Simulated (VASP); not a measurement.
# BN (Cmcm) in VASP: settings compared, part 2 of 2

VASP 6.6.1.

## (3) Single point, HSE06

Input file POSCAR:

```
BN
1.0
    7.4650312809      0.0000000000      0.0000000000
   -3.7325156404      6.4649067293      0.0000000000
    0.0000000000      0.0000000000      6.4954828800
B N
18 18
Direct
    0.1111968464      0.2221364869      0.2500000000
    0.2221364869      0.1111968464      0.7500000000
    0.1111968464      0.5554698202      0.2500000000
    0.2221364869      0.4445301798      0.7500000000
    0.1111968464      0.8888031536      0.2500000000
    0.2221364869      0.7778635131      0.7500000000
    0.4445301798      0.2221364869      0.2500000000
    0.5554698202      0.1111968464      0.7500000000
    0.4445301798      0.5554698202      0.2500000000
    0.5554698202      0.4445301798      0.7500000000
    0.4445301798      0.8888031536      0.2500000000
    0.5554698202      0.7778635131      0.7500000000
    0.7778635131      0.2221364869      0.2500000000
    0.8888031536      0.1111968464      0.7500000000
    0.7778635131      0.5554698202      0.2500000000
    0.8888031536      0.4445301798      0.7500000000
    0.7778635131      0.8888031536      0.2500000000
    0.8888031536      0.7778635131      0.7500000000
    0.1114069253      0.2219264080      0.7500000000
    0.2219264080      0.1114069253      0.2500000000
    0.1114069253      0.5552597414      0.7500000000
    0.2219264080      0.4447402586      0.2500000000
    0.1114069253      0.8885930747      0.7500000000
    0.2219264080      0.7780735920      0.2500000000
    0.4447402586      0.2219264080      0.7500000000
    0.5552597414      0.1114069253      0.2500000000
    0.4447402586      0.5552597414      0.7500000000
    0.5552597414      0.4447402586      0.2500000000
    0.4447402586      0.8885930747      0.7500000000
    0.5552597414      0.7780735920      0.2500000000
    0.7780735920      0.2219264080      0.7500000000
    0.8885930747      0.1114069253      0.2500000000
    0.7780735920      0.5552597414      0.7500000000
    0.8885930747      0.4447402586      0.2500000000
    0.7780735920      0.8885930747      0.7500000000
    0.8885930747      0.7780735920      0.2500000000
```

Input file INCAR.step1:

```
PREC = Accurate
ENCUT = 520
EDIFF = 1E-5
ISMEAR = -1
SIGMA = 0.01
LREAL = Auto
LASPH = T
NELM = 120
ALGO = Normal
ISIF = 2
LWAVE = T
LCHARG = F
GGA = PE
NBANDS = 96
GGA_COMPAT = F
```

Input file INCAR.step2:

```
PREC = Accurate
ENCUT = 520
EDIFF = 1E-6
ISMEAR = -1
SIGMA = 0.01
LREAL = Auto
LASPH = T
NELM = 120
ALGO = Normal
ISIF = 2
LWAVE = F
LCHARG = F
GGA = PE
LHFCALC = T
HFSCREEN = 0.2079
PRECFOCK = Fast
ISTART = 1
NBANDS = 96
GGA_COMPAT = F
```

Input file KPOINTS:

```
Automatic mesh
0
Gamma
  1 1 1
  0.25 0.25 0.25
```

Potentials or basis: VASP PAW PBE potentials, release 64 (B, N).

The run is started by

```
$ cat potpaw_PBE.64/B/POTCAR potpaw_PBE.64/N/POTCAR > POTCAR
$ cp INCAR.step1 INCAR
$ mpirun -np 1 vasp_std > vasp.out
$ cp INCAR.step2 INCAR
$ mpirun -np 1 vasp_std > vasp.out
```

OUTCAR:

```text
PREC = Accurate
   ENCUT = 520
   EDIFF = 1E-6
   ISMEAR = -1
   LREAL = Auto
   LASPH = T
   NELM = 120
   ISIF = 2
   GGA = PE
   LHFCALC = T
   HFSCREEN = 0.2079
   PRECFOCK = Fast
   ISTART = 1

 ion  position               nearest neighbor table
   1  0.111  0.222  0.250-  20 1.43  22 1.44  32 1.44
   2  0.222  0.111  0.750-  19 1.43  23 1.44  25 1.44
   3  0.111  0.555  0.250-  22 1.43  34 1.44  24 1.44
[... 417 lines left out ...]
  -------------------------------------------------------------------------------------
  Total        7.6591177      8.5152690      5.7995689      0.7414488     -0.0000000      0.0000000
  in kB       39.1456930     43.5214761     29.6415532      3.7895394     -0.0000000      0.0000000
  external PRESSURE =      37.4362407 kB  Pullay stress =       0.0000000 kB

 VOLUME and BASIS-vectors are now :
 -----------------------------------------------------------------------------
  energy-cutoff  :      520.00
  volume of cell :      313.48
      direct lattice vectors                 reciprocal lattice vectors
     7.465031281  0.000000000  0.000000000     0.133957912  0.077340636  0.000000000
    -3.732515640  6.464906729  0.000000000     0.000000000  0.154681273  0.000000000
     0.000000000  0.000000000  6.495482880     0.000000000  0.000000000  0.153953142

 POSITION                                       TOTAL-FORCE (eV/Angst)
 -----------------------------------------------------------------------------------
      0.00096      1.43609      1.62387        -0.191638      0.110642     -0.000000
      1.24321      0.71888      4.87161         0.191638     -0.110642      0.000000
     -1.24321      3.59106      1.62387        -0.191638      0.110642      0.000000
     -0.00096      2.87385      4.87161         0.191638     -0.110642     -0.000000
     -2.48738      5.74603      1.62387        -0.191638      0.110642      0.000000
     -1.24513      5.02882      4.87161         0.191638     -0.110642      0.000000
[... 28 lines left out ...]
      2.49166      5.74467      4.87161        -0.192450      0.111111     -0.000000
      3.72920      5.03017      1.62387         0.192450     -0.111111      0.000000
 -----------------------------------------------------------------------------------
    total drift:                               -0.000000      0.000000      0.000000

  FREE ENERGIE OF THE ION-ELECTRON SYSTEM (eV)
  ---------------------------------------------------
  free  energy   TOTEN  =      -367.4989607856 eV

  energy  without entropy=     -367.4989607856  energy(sigma->0) =     -367.49896079
```

OUTCAR.step1:

```text
PREC = Accurate
   ENCUT = 520
   EDIFF = 1E-5
   ISMEAR = -1
   LREAL = Auto
[... 438 lines left out ...]
     -2.48738      5.74603      1.62387        -0.186829      0.107866      0.000000
     -1.24513      5.02882      4.87161         0.186829     -0.107866     -0.000000
[... 28 lines left out ...]
      2.49166      5.74467      4.87161        -0.187413      0.108203     -0.000000
      3.72920      5.03017      1.62387         0.187413     -0.108203      0.000000
 -----------------------------------------------------------------------------------
    total drift:                               -0.000000      0.000000     -0.000000

  FREE ENERGIE OF THE ION-ELECTRON SYSTEM (eV)
  ---------------------------------------------------
  free  energy   TOTEN  =      -316.5468534235 eV

  energy  without entropy=     -316.5468534235  energy(sigma->0) =     -316.54685342
```

Wall time 62 min (1 thread of AMD EPYC 7R43 (Zen 3), shared host); peak memory 0.53 GiB.

Results:

```
Free energy            : -367.4990 eV
Pressure               : 3.7 GPa
Largest force          : 0.222 eV/Å
Band gap on the k mesh : 6.19 eV
```

Forces in eV/Å, atoms in the order of the input:
```
B   -0.192  0.111  0.000
B    0.192 -0.111  0.000
B   -0.192  0.111  0.000
B    0.192 -0.111  0.000
B   -0.192  0.111  0.000
B    0.192 -0.111  0.000
B   -0.192  0.111  0.000
B    0.192 -0.111  0.000
B   -0.192  0.111  0.000
B    0.192 -0.111  0.000
B   -0.192  0.111  0.000
B    0.192 -0.111  0.000
B   -0.192  0.111  0.000
B    0.192 -0.111  0.000
B   -0.192  0.111  0.000
B    0.192 -0.111  0.000
B   -0.192  0.111  0.000
B    0.192 -0.111  0.000
N   -0.192  0.111  0.000
N    0.192 -0.111  0.000
N   -0.192  0.111  0.000
N    0.192 -0.111  0.000
N   -0.192  0.111  0.000
N    0.192 -0.111  0.000
N   -0.192  0.111  0.000
N    0.192 -0.111  0.000
N   -0.192  0.111  0.000
N    0.192 -0.111  0.000
N   -0.192  0.111  0.000
N    0.192 -0.111  0.000
N   -0.192  0.111  0.000
N    0.192 -0.111  0.000
N   -0.192  0.111  0.000
N    0.192 -0.111  0.000
N   -0.192  0.111  0.000
N    0.192 -0.111  0.000
```

Levels at points of the mesh, in eV from the valence-band top:
```tsv
k point	band 69	band 70	band 71	band 72	band 73	band 74	band 75	band 76
(0.25, 0.25, 0.25)	-0.41	-0.36	-0.36	0.00	6.19	6.27	6.27	6.98
```

Caveat: the cell stands under pressure; the PAW data sets were made with another functional, which shifts forces and pressure a little; a shifted mesh leaves out Γ, where band edges can lie; this functional lacks dispersion, which binds layers or chains, so the pressure and a relaxed spacing across them are unreliable. A k mesh can miss the band edges.
